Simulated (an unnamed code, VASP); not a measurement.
# Cross-check of InP between VASP and the unnamed code

Wanted: the spread between two codes on one cell, functional and k mesh. The cell is taken from a series of runs on this material, whose earlier steps may have relaxed, scaled, displaced or heated it; both programs get it as it stands.

Main program and level: unnamed code; plane waves, with VASP 6.6.1 beside it; PBEsol.

In doubt: the program warns that the response may not be converged on this k-mesh, which bears on the force constants and all frequencies.

## Step 1: Set-up

Symmetry: F-43m, No. 216, cubic system. The conventional cell has a = 5.861 Å, b = 5.861 Å, c = 5.861 Å, α = 90.00°, β = 90.00°, γ = 90.00°. Nearest to In lie 4 P at 2.54 Å. Nearest to P lie 4 In at 2.54 Å. Farther neighbours are not listed.

Coordinates:

```cif
data_structure
_symmetry_space_group_name_H-M 'P 1'
_symmetry_Int_Tables_number 1
_cell_length_a 4.1444
_cell_length_b 4.1444
_cell_length_c 4.1444
_cell_angle_alpha 60.000
_cell_angle_beta 60.000
_cell_angle_gamma 60.000
_cell_volume 50.33
loop_
_atom_site_label
_atom_site_type_symbol
_atom_site_fract_x
_atom_site_fract_y
_atom_site_fract_z
_atom_site_occupancy
In1 In 0.00000 0.00000 0.00000 1
P2 P 0.75000 0.75000 0.75000 1
```

## Step 2: unnamed code: zone-centre phonons, PBEsol

The unnamed code runs on its default PAW (the set named soft_2) files.

Second derivatives magnify differences that forces hide, and they need a tight electronic threshold.

input.yaml

```yaml
crystal:
  lattice:
    - [0.0, 2.9305, 2.9305]
    - [2.9305, 0.0, 2.9305]
    - [2.9305, 2.9305, 0.0]
  atoms:
    - { symbol: In, position: [0.0, 0.0, 0.0] }
    - { symbol: P, position: [0.75, 0.75, 0.75] }
kpoints:
  mp_grid: { grid: [8, 8, 8] }
hamiltonian:
  xc: pbesol
scf:
  occupations: { method: fixed }
output:
  eigenvalues: true
phonons:
  method: dfpt
  dielectric: true
  rigid_motions: translations
```

Run with:

```console
dft run input.yaml --threads 4 --pin off --max-ram 9216MiB --backend cpu --events-out ev --progress --plain --runs-dir out
```

Numbers of over 12 decimals in the logs are rounded to 6 here.

The program printed:

```text
Engine: dft, aarch64-unknown-linux-gnu
Pseudopotentials: kind: paw
Pseudopotential: In, paw, valence charge 13, recommended cutoff 420 eV (normal), In.paw
Pseudopotential: P, paw, valence charge 5, recommended cutoff 420 eV (normal), P.paw
Functional definition: PBEsol
  exchange = pbesol_x
  correlation = pbesol_c
Crystal: 2 atoms, lattice volume = 50.333 Å³
Basis set: ecut = 420 eV, 941 PW (Γ), exchange–correlation on 60×60×60 points (8 copies of the dense FFT grid, shifted against one another)
Bands: 13, of which v1, the nominal top of the filled ones, is band 9 counted from 1 (8 counted from 0)
Symmetry: 24 space group operations
k-points: 95 of 512 (irreducible under 4 space group operations, time reversal used)
Non-local potential: In, projectors of the file, l = 0: 2, l = 1: 2, l = 2: 2, l = 3: 2
Non-local potential: P, projectors of the file, l = 0: 2, l = 1: 2, l = 2: 2
PAW form: soft (Blöchl's): semilocal exchange-correlation on the pseudo side does not see the compensation charge
PAW frozen core: In, regenerated for the run's functional, and the local potential with it (the file was generated under x = pbe(κ = 0.804, μ = 0.219515), c = pbe(β = 0.066725))
PAW frozen core: P, regenerated for the run's functional, and the local potential with it (the file was generated under x = pbe(κ = 0.804, μ = 0.219515), c = pbe(β = 0.066725))
PAW one-centre angular grid: In, 590 points (default); XC on 64 Gauss nodes
PAW one-centre angular grid: P, 110 points (default); XC on 64 Gauss nodes
Initial density: superposition of atomic densities (neutral atoms: chi_scale 0, normalization atom), corrected by the library's trained network
Initial wavefunctions: pseudopotential atomic-orbital guess
Functional: x = pbesol(κ = 0.804, μ = 0.123457), c = pbesol(β = 0.046)
SCF iter   1: F=—  HF=-6265.873915 eV  |F-HF|=—  |Δ(HF+E_count)|=         —  Δρ=5.36e-3  dr2=2.60e-2  ethr=1.77e-3  ⟨swp⟩=5.1  Hψ=6531  notcnv=0  defer=175
preconditioner: auto → none  [insulator: Δε(μ)=0.573 eV  Ē_g=14.631 eV  n_scr=14 (ndim 8)  ℏωp=22.2 eV  f_vac=0.021  ε∞_Penn≈3.3]
SCF iter   2: F=—  HF=-6265.864613 eV  |F-HF|=—  |Δ(HF+E_count)|=   9.30e-3  Δρ=1.85e-3  dr2=1.59e-3  ethr=1.44e-4  ⟨swp⟩=2.9  Hψ=2515  notcnv=0  defer=184
SCF iter   3: F=—  HF=-6265.864205 eV  |F-HF|=—  |Δ(HF+E_count)|=   4.08e-4  Δρ=5.11e-4  dr2=1.54e-4  ethr=8.81e-6  ⟨swp⟩=2.9  Hψ=2415  notcnv=0  defer=185
SCF iter   4: F=—  HF=-6265.864221 eV  |F-HF|=—  |Δ(HF+E_count)|=   1.63e-5  Δρ=2.43e-4  dr2=3.05e-5  ethr=8.58e-7  ⟨swp⟩=2.0  Hψ=1457  notcnv=0  defer=184
SCF iter   5: F=—  HF=-6265.864232 eV  |F-HF|=—  |Δ(HF+E_count)|=   1.04e-5  Δρ=4.73e-5  dr2=1.64e-6  ethr=1.69e-7  ⟨swp⟩=2.1  Hψ=1471  notcnv=0  defer=171
SCF iter   6: F=—  HF=-6265.864231 eV  |F-HF|=—  |Δ(HF+E_count)|=   6.22e-7  Δρ=4.49e-6  dr2=8.16e-9  ethr=9.12e-9  ⟨swp⟩=2.0  Hψ=1625  notcnv=0  defer=167
SCF iter   7: F=-6265.864231 eV  HF=-6265.864231 eV  |F-HF|=2.36e-11  |Δ(HF+E_count)|=   2.52e-9  Δρ=4.67e-7  dr2=9.37e-11  ethr=1.00e-12  ⟨swp⟩=10.4  Hψ=10184  notcnv=0
SCF 1 converged in 7 iterations: F = -6265.864231 eV  dr2 = 9.37e-11
  greatest PAW one-centre occupation: 0.981 electrons in one spin orbital (limit 2), on the In atom at site 0 (counted from 0), in its partial waves of l = 2
DFPT response loops at Γ: preconditioner auto → none (the input reference at scf.mixing.eps_inf says where Resta's filter doesn't serve); β = 0.50; Broyden in place of MSR1
── the response to a field inside a basis, on 10×10×10 k-points: an SCF that follows is theirs, and a resumed run solves both again ──
Bands: 10, of which v1, the nominal top of the filled ones, is band 9 counted from 1 (8 counted from 0)
k-points: 110
Initial density: handed on by an earlier stage of this run
Initial wavefunctions: pseudopotential atomic-orbital guess (no wavefunctions were taken with the density)
Eigensolver: Dense (110 Hₖ)
SCF iter   1: F=—  HF=-6265.864660 eV  |F-HF|=—  |Δ(HF+E_count)|=         —  Δρ=1.10e-4  dr2=7.39e-6  ethr=1.00e-1
preconditioner: auto → none  [insulator: Δε(μ)=0.659 eV  Ē_g=12.507 eV  n_scr=14 (ndim 8)  ℏωp=22.2 eV  f_vac=0.009  ε∞_Penn≈4.2]
SCF iter   2: F=—  HF=-6265.864659 eV  |F-HF|=—  |Δ(HF+E_count)|=   8.60e-7  Δρ=4.93e-5  dr2=5.48e-7  ethr=4.10e-8
SCF iter   3: F=-6265.864659 eV  HF=-6265.864659 eV  |F-HF|=9.20e-8  |Δ(HF+E_count)|=   2.06e-7  Δρ=2.15e-5  dr2=9.85e-8  ethr=3.04e-9
SCF 1 converged in 3 iterations: F = -6265.864659 eV  dr2 = 9.85e-8
DFPT response loops at Γ: mixed as the last ones told, above
WARN: field response: ε∞ stands inside a basis, on 10×10×10 points; the force constants stand on the 8×8×8 k-mesh, whose period is 9.35 times the interband length at k = (0.0000, 0.0000, 0.0000), direct gap 0.616 eV, under 14: take them and everything formed from them as unconverged, and compare with a denser kpoints.mp_grid
SCF converged after 7 iterations
Free energy (F): -6265.864231 eV
Harris-Foulkes:  -6265.864231 eV  (|F-HF|=2.36e-11)
Internal energy: -6265.864231 eV  (E = F + TS)
E sigma→0 (E₀):  -6265.864231 eV
Fermi energy:    6.894106 eV
--- Per-component energies (eV) ---
  E_band       = -53.904560
  E_kinetic    = 313.654400
  E_local      = -1399.030354  (includes V_loc(G=0)·N_el)
  E_nonlocal   = 402.800634
  E_hartree    = 550.357939
  E_xc         = -274.173108
  E_vxc        = -160.246911  (∫ρ·V_xc dr)
  E_paw        = -4639.047483  (= ΣΔE_a)
  E_vpaw       = -311.798584  (= ΣTr[D̂ρ^β])
  E_aug_tail   = 0.000029  (compensation charges beyond the density's cutoff)
  E_ewald      = -1220.708286
  E_core_change = 0.281999  (= ΣΔE_core)
  E_smearing   = -0.000000  (= −TS)
  E_closure    = 0.000000  (closes the sum)
  Σ components = -6265.864231   (vs F -6265.864231, Δ=0.00e0)
--- Band table (eV; the first three rows and the last of 95) ---
  k-point 0: bands = [... 5 lower, -4.6515, 6.8941, 6.8941, 6.8941, 7.5104, 10.9051, 10.9051, 10.9051]
  k-point 1: bands = [... 5 lower, -4.4714, 5.3209, 6.7044, 6.7044, 8.4743, 11.0488, 11.1856, 11.1856]
  k-point 2: bands = [... 5 lower, -3.9680, 3.4091, 6.3279, 6.3279, 8.5993, 11.6106, 11.6106, 12.1179]
  k-point 94: bands = [... 5 lower, -2.1573, 1.2345, 3.8936, 3.9296, 11.0880, 11.2330, 12.3650, 12.9666]
--- Phonons (Γ-DFPT): 2 representative perturbations + reference, on 95 of 512 k-points (Σ response iterations 6) ---
  k mesh reduced under 4 symmetry operations, with k and −k counted as one. Each operation leaves every solved perturbation unchanged. A smaller set is not considered because the run solves the response to a homogeneous field
  ASR residual: 4.790e-5 → 0.000e0 eV/Å²; symmetrization residual: 6.935e-6 eV/Å²
  ASR residual per site (eV/Å²): 4.79e-5 2.56e-5
  Γ frequencies (cm⁻¹): 0.00 0.00 0.00 299.83 299.83 299.83
  ε∞ (high-frequency dielectric tensor):
       11.405447    -0.000000    -0.000000
       -0.000000    11.405447     0.000000
       -0.000000     0.000000    11.405447
  ε⁰ (static dielectric tensor: ions relaxed, cell fixed):
       14.203275    -0.000000     0.000000
       -0.000000    14.203275     0.000000
        0.000000     0.000000    14.203275
  ε⁰ − ε∞ (ionic part):
        2.797829    -0.000000     0.000000
       -0.000000     2.797829     0.000000
        0.000000     0.000000     2.797829
  softest optical mode at Γ: 299.83 cm⁻¹; the repairs (sum rule, projections) moved no ω² at Γ by more than (0.77 cm⁻¹)²
  Born effective charges Z* (e; rows j = field, columns β = displacement):
    site 0:
         2.50518   -0.00000    0.00000
        -0.00000    2.50518    0.00000
         0.00000    0.00000    2.50518
    site 1:
        -2.50518    0.00000   -0.00000
         0.00000   -2.50518   -0.00000
        -0.00000   -0.00000   -2.50518
  Z* charge neutrality: 8.490e-4 e pre-enforcement
  solved inside a basis spanned on kpoints, on 10×10×10 k-points transformed towards the longest dipole: ε∞ is read to err by 3.8e-2, Z* by 1.4e-2 e (field_mesh: kpoints solves on kpoints); Z* is corrected for what the basis lacks
  optical modes at Γ without the LO–TO term, one row a degenerate level:
      ω (cm⁻¹)  modes    IR ((D/Å)²/amu)
        299.83      3            17.8069
  optical modes at Γ + LO–TO along q̂ = [1.0000, 0.0000, 0.0000]:
      ω (cm⁻¹)  modes    IR ((D/Å)²/amu)
        299.83      2            11.8713
        334.59      1             5.9356
  optical modes at Γ + LO–TO along q̂ = [0.0000, 1.0000, 0.0000]:
      ω (cm⁻¹)  modes    IR ((D/Å)²/amu)
        299.83      2            11.8713
        334.59      1             5.9356
  optical modes at Γ + LO–TO along q̂ = [0.0000, 0.0000, 1.0000]:
      ω (cm⁻¹)  modes    IR ((D/Å)²/amu)
        299.83      2            11.8713
        334.59      1             5.9356
```

It took 14 s on 4 threads of Arm Neoverse V2, shared host; peak memory 0.58 GiB.

(Continued in part 2 of 2.)

[Lines on the potential files, build, host, timing and source positions are cut from VASP's logs without a mark.]

[Logs are printed without paths, hosts, clocks, repeated set-up lines and the standing remarks that a program may print on its own settings, such as how far it seeks lower states.]

[Hosts, paths, dates, database ids (printed as entryN), source tags and the programs' standing remarks are cut or masked in the printed files.]

[VASP runs that did not converge can be left out without a line of their own.]
